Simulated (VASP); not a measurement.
Input of a VASP 6.6.1 run:

POSCAR

```
CdAu
1.0
    3.3182502618      0.0000000000      0.0000000000
    0.0000000000      3.3182502618      0.0000000000
    0.0000000000      0.0000000000      3.3182502618
Cd Au
1 1
Direct
    0.5000000000      0.5000000000      0.5000000000
    0.0000000000      0.0000000000      0.0000000000
```

INCAR.step1

```
SYSTEM = CdAu
PREC     = Accurate       ! precision mode
ENCUT    = 520            ! plane-wave cutoff, eV
ISMEAR   = 0              ! smearing method
SIGMA    = 0.1            ! smearing width, eV
LREAL    = .FALSE.        ! projectors in reciprocal space
LASPH    = .TRUE.         ! aspherical terms in the spheres
NELM     = 80             ! most SCF steps
NBANDS   = 18             ! bands
GGA      = PE             ! functional
ALGO     = Normal         ! electronic algorithm
EDIFF    = 1E-4           ! SCF threshold, eV
LWAVE    = .TRUE.         ! write WAVECAR
LCHARG   = .FALSE.        ! write CHGCAR
```

INCAR.step2

```
SYSTEM = CdAu
PREC     = Accurate       ! precision mode
ENCUT    = 520            ! plane-wave cutoff, eV
EDIFF    = 1E-6           ! SCF threshold, eV
ISMEAR   = 0              ! smearing method
SIGMA    = 0.1            ! smearing width, eV
LREAL    = .FALSE.        ! projectors in reciprocal space
LASPH    = .TRUE.         ! aspherical terms in the spheres
NELM     = 80             ! most SCF steps
ALGO     = Normal         ! electronic algorithm
ISIF     = 2              ! what is computed and relaxed
LWAVE    = .FALSE.        ! write WAVECAR
LCHARG   = .FALSE.        ! write CHGCAR
METAGGA  = R2SCAN         ! meta-GGA
LMIXTAU  = .TRUE.       
NBANDS   = 18             ! bands
ISTART   = 1
```

File KPOINTS:

```
Automatic mesh
0
G
  12 12 12
  0 0 0
```

Potentials or basis: VASP PAW PBE potentials, release 64 (Cd, Au).

Command:

```console
$ cat potpaw_PBE.64/Cd/POTCAR potpaw_PBE.64/Au/POTCAR > POTCAR
$ cp INCAR.step1 INCAR
$ mpirun -np 1 vasp_std > vasp.out
$ cp INCAR.step2 INCAR
$ mpirun -np 1 vasp_std > vasp.out
```

(1) Predict the pressure.

Results:

(1) 4.2 GPa.

Caveat: the PAW data sets were made with another functional, which shifts forces and pressure a little.

The r2SCAN single point behind this (2 atoms in its input) took 80 s of wall time on one MPI rank of Intel Xeon 6975P-C (Granite Rapids). The host was shared with other jobs.
